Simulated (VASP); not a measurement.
**Input and output of a VASP PBE single-point calculation on MgCdS$_{2}$ (strained database structure)**

INCAR

```
NSW = 0
LREAL = .FALSE.
NELM = 120
ENCUT = 520
LWAVE = .FALSE.
GGA = PE
SIGMA = 0.02
NBANDS = 21
ISIF = 2
IBRION = -1
EDIFF = 1E-7
LCHARG = .FALSE.
LASPH = .TRUE.
ISMEAR = -1
PREC = Accurate
```

KPOINTS

```
KPOINTS created by Atomic Simulation Environment
0
Gamma
8 8 6
0 0 0
```

KPOINTS_OPT

```
special points
7
Reciprocal
0.0000000000 0.0000000000 0.0000000000 1
0.0000000000 0.5000000000 0.0000000000 1
0.5000000000 0.5000000000 0.0000000000 1
0.0000000000 0.0000000000 0.5000000000 1
0.0000000000 0.5000000000 0.5000000000 1
0.5000000000 0.5000000000 0.5000000000 1
0.5000000000 0.0000000000 0.5000000000 1
```

POSCAR

```
Mg Cd S
 1.0000000000000000
     3.9611715131000000    0.0000000000000000    0.0000000000000000
     0.0000000000000000    3.7829925634000001    0.0000000000000000
     0.0000000000000000    0.0000000000000000    5.3525012299999997
 Mg  Cd  S
   1   1   2
Cartesian
  1.9805857565500000  1.8914962817000001  2.6762506149999994
  0.0000000000000000  0.0000000000000000  0.0000000000000000
  0.0000000000000000  0.0000000000000000  2.6762506149999994
  1.9805857565500000  1.8914962817000001  0.0000000000000000
```

VASP ran with the recommended PBE PAW datasets (26 valence electrons in the cell).

Command

```
mpirun -np 1 vasp_std
```

From OUTCAR

```
k-points           NKPTS =    100   k-points in BZ     NKDIM =    100   number of bands    NBANDS=     21

   NELECT =      26.0000    total number of electrons

   dimension x,y,z NGX =    30 NGY =   28 NGZ =   40
   dimension x,y,z NGXF=    60 NGYF=   56 NGZF=   80

  energy-cutoff  :      520.00
  volume of cell :       80.21
      direct lattice vectors                 reciprocal lattice vectors
     3.961171513  0.000000000  0.000000000     0.252450568  0.000000000  0.000000000
     0.000000000  3.782992563  0.000000000     0.000000000  0.264340990  0.000000000
     0.000000000  0.000000000  5.352501230     0.000000000  0.000000000  0.186828542

 k-points in reciprocal lattice and weights: KPOINTS created by Atomic Simulation Env
   0.00000000  0.00000000  0.00000000       0.003
   0.12500000  0.00000000  0.00000000       0.005
   0.25000000  0.00000000  0.00000000       0.005
   0.37500000  0.00000000  0.00000000       0.005
   0.50000000  0.00000000  0.00000000       0.003
   0.00000000  0.12500000  0.00000000       0.005
   0.12500000  0.12500000  0.00000000       0.010
   0.25000000  0.12500000  0.00000000       0.010
   ...

 E-fermi :   3.3704

 k-point     1 :       0.0000    0.0000    0.0000
  band No.  band energies     occupation
      1      -9.5915      2.00000
      2      -8.4840      2.00000
      3      -4.5722      2.00000
      4      -4.4301      2.00000
      5      -4.3676      2.00000
      6      -4.3580      2.00000
      7      -3.9398      2.00000
      8      -1.0862      2.00000
      9       0.7729      2.00000
     10       1.2729      2.00000
     11       2.3653      2.00000
     12       2.4062      2.00000
     13       2.7114      2.00000
     14       3.7088      0.00000
     15       5.1906      0.00000
     16       8.0229      0.00000
     17      11.0386      0.00000
     18      11.6994      0.00000
     19      11.8509      0.00000
     20      13.3901      0.00000
     21      13.4153      0.00000

 k-point     2 :       0.1250    0.0000    0.0000
  band No.  band energies     occupation
      1      -9.5107      2.00000
      2      -8.4673      2.00000
      3      -4.5635      2.00000
      4      -4.4705      2.00000
      5      -4.3908      2.00000
      6      -4.3563      2.00000
      7      -3.9871      2.00000
      8      -0.9591      2.00000
      9       0.3110      2.00000
     10       1.4010      2.00000
     11       1.6788      2.00000
     12       2.2764      2.00000
     13       2.7599      2.00000
     14       4.4514      0.00000
     15       5.8082      0.00000
     16       8.3380      0.00000
     17      10.6657      0.00000
     18      11.6073      0.00000
     19      11.8097      0.00000
     20      12.2699      0.00000
     21      13.0030      0.00000

 k-point     3 :       0.2500    0.0000    0.0000
  band No.  band energies     occupation
      1      -9.2873      2.00000
      2      -8.4444      2.00000
      3      -4.5645      2.00000
      4      -4.5635      2.00000
      5      -4.4437      2.00000
      6      -4.3522      2.00000
      7      -4.1047      2.00000
      8      -0.6013      2.00000
      9      -0.3941      2.00000
     10       0.6384      2.00000
     11       1.7184      2.00000
     12       1.8991      2.00000
     13       2.8854      2.00000
     14       5.6609      0.00000
     15       6.9276      0.00000
     16       9.1633      0.00000
     17      10.1920      0.00000
     18      10.5234      0.00000
     19      11.0941      0.00000
     20      12.1341      0.00000
     21      12.1353      0.00000

 k-point     4 :       0.3750    0.0000    0.0000
  band No.  band energies     occupation
      1      -8.9835      2.00000
      2      -8.4845      2.00000
      3      -4.6512      2.00000
      4      -4.6334      2.00000
      5      -4.4931      2.00000
      6      -4.3481      2.00000
      7      -4.1945      2.00000
      8      -0.7748      2.00000
      9      -0.2046      2.00000
     10      -0.0755      2.00000
     11       1.3378      2.00000
     12       2.0505      2.00000
     13       3.0265      2.00000
     14       6.8056      0.00000
     15       8.0408      0.00000
     16       9.1783      0.00000
     17       9.6382      0.00000
     18      10.0776      0.00000
     19      10.4002      0.00000
     20      10.9768      0.00000
     21      11.2818      0.00000

 k-point     5 :       0.5000    0.0000    0.0000
  band No.  band energies     occupation
      1      -8.7568      2.00000
      2      -8.5965      2.00000
      3      -4.6928      2.00000
      4      -4.6860      2.00000
      5      -4.5126      2.00000
      6      -4.3464      2.00000
      7      -4.2130      2.00000
      8      -0.7562      2.00000
      9      -0.6476      2.00000
     10       0.3811      2.00000
     11       0.8623      2.00000
     12       2.1932      2.00000
     13       3.0911      2.00000
     14       7.8505      0.00000
     15       8.0256      0.00000
     16       8.9227      0.00000
     17       9.1780      0.00000
     18      10.1978      0.00000
     19      10.2673      0.00000
     20      10.4449      0.00000
     21      10.8247      0.00000

 k-point     6 :       0.0000    0.1250    0.0000
  band No.  band energies     occupation
      1      -9.5012      2.00000
      2      -8.4555      2.00000
      3      -4.5514      2.00000
      4      -4.4847      2.00000
      5      -4.3854      2.00000
      6      -4.3650      2.00000
      7      -3.9844      2.00000
      8      -0.9489      2.00000
      9       0.7174      2.00000
     10       0.9245      2.00000
     11       1.9411      2.00000
     12       2.2994      2.00000
     13       2.4349      2.00000
     14       4.4149      0.00000
     15       5.7496      0.00000
     16       8.5255      0.00000
     17      11.0822      0.00000
     18      11.1621      0.00000
     19      11.6814      0.00000
     20      12.0203      0.00000
     21      12.9863      0.00000

 k-point     7 :       0.1250    0.1250    0.0000
  band No.  band energies     occupation
      1      -9.4255      2.00000
      2      -8.4427      2.00000
      3      -4.5384      2.00000
      4      -4.5264      2.00000
      5      -4.3938      2.00000
      6      -4.3749      2.00000
      7      -4.0008      2.00000
      8      -0.8281      2.00000
      9       0.4578      2.00000
     10       0.8452      2.00000
     11       1.5440      2.00000
     12       2.1863      2.00000
     13       2.3450      2.00000
     14       5.0710      0.00000
     15       6.2797      0.00000
     16       8.7950      0.00000
     17      10.4208      0.00000
     18      10.9059      0.00000
     19      11.6132      0.00000
     20      11.8563      0.00000
     21      12.1209      0.00000

 k-point     8 :       0.2500    0.1250    0.0000
  band No.  band energies     occupation
      1      -9.2170      2.00000
      2      -8.4293      2.00000
      3      -4.6126      2.00000
      4      -4.5078      2.00000
      5      -4.4386      2.00000
      6      -4.3722      2.00000
      7      -4.0696      2.00000
      8      -0.4871      2.00000
      9      -0.2860      2.00000
     10       0.6287      2.00000
     11       1.1886      2.00000
     12       1.8515      2.00000
     13       2.4232      2.00000
     14       6.1987      0.00000
     15       7.1540      0.00000
     16       9.5162      0.00000
     17       9.8089      0.00000
     18       9.8706      0.00000
     19      10.8935      0.00000
     20      11.4920      0.00000
     21      11.7837      0.00000

 k-point     9 :       0.3750    0.1250    0.0000
  band No.  band energies     occupation
      1      -8.9341      2.00000
      2      -8.4776      2.00000
      3      -4.6536      2.00000
      4      -4.5211      2.00000
      5      -4.4834      2.00000
      6      -4.3665      2.00000
      7      -4.1689      2.00000
      8      -0.7143      2.00000
      9      -0.1756      2.00000
     10       0.0148      2.00000
     11       1.3388      2.00000
     12       1.5927      2.00000
     13       2.5099      2.00000
     14       6.9509      0.00000
     15       7.6754      0.00000
     16       9.2856      0.00000
     17       9.4786      0.00000
     18       9.7231      0.00000
     19      10.7120      0.00000
     20      11.0847      0.00000
     21      11.3724      0.00000

 ...

  Total       -2.0442138     -0.2488745     -0.3971839      0.0000000      0.0000000      0.0000000
  in kB      -40.8339118     -4.9713575     -7.9338926      0.0000000      0.0000000      0.0000000
  external PRESSURE =     -17.9130540 kB  Pullay stress =       0.0000000 kB

 POSITION                                       TOTAL-FORCE (eV/Angst)
 -----------------------------------------------------------------------------------
      1.98059      1.89150      2.67625         0.000000      0.000000      0.000000
      0.00000      0.00000      0.00000         0.000000      0.000000      0.000000
      0.00000      0.00000      2.67625         0.000000      0.000000      0.000000
      1.98059      1.89150      0.00000         0.000000      0.000000      0.000000
 -----------------------------------------------------------------------------------
    total drift:                                0.000000      0.000000      0.000000

  FREE ENERGIE OF THE ION-ELECTRON SYSTEM (eV)
  ---------------------------------------------------
  free  energy   TOTEN  =       -14.2194228674 eV

  energy  without entropy=      -14.2194132961  energy(sigma->0) =      -14.21941808
```

```json
{"gap between bands v and c": "0.20 eV", "least direct gap": "1.00 eV", "pressure": "-1.8 GPa"}
```

Band v is the last that the valence electrons fill when counted band by band, and c is the next.

The run took about 2 min on one core of a shared host (Intel Xeon Platinum 8488C) and held 0.37 GiB at most.
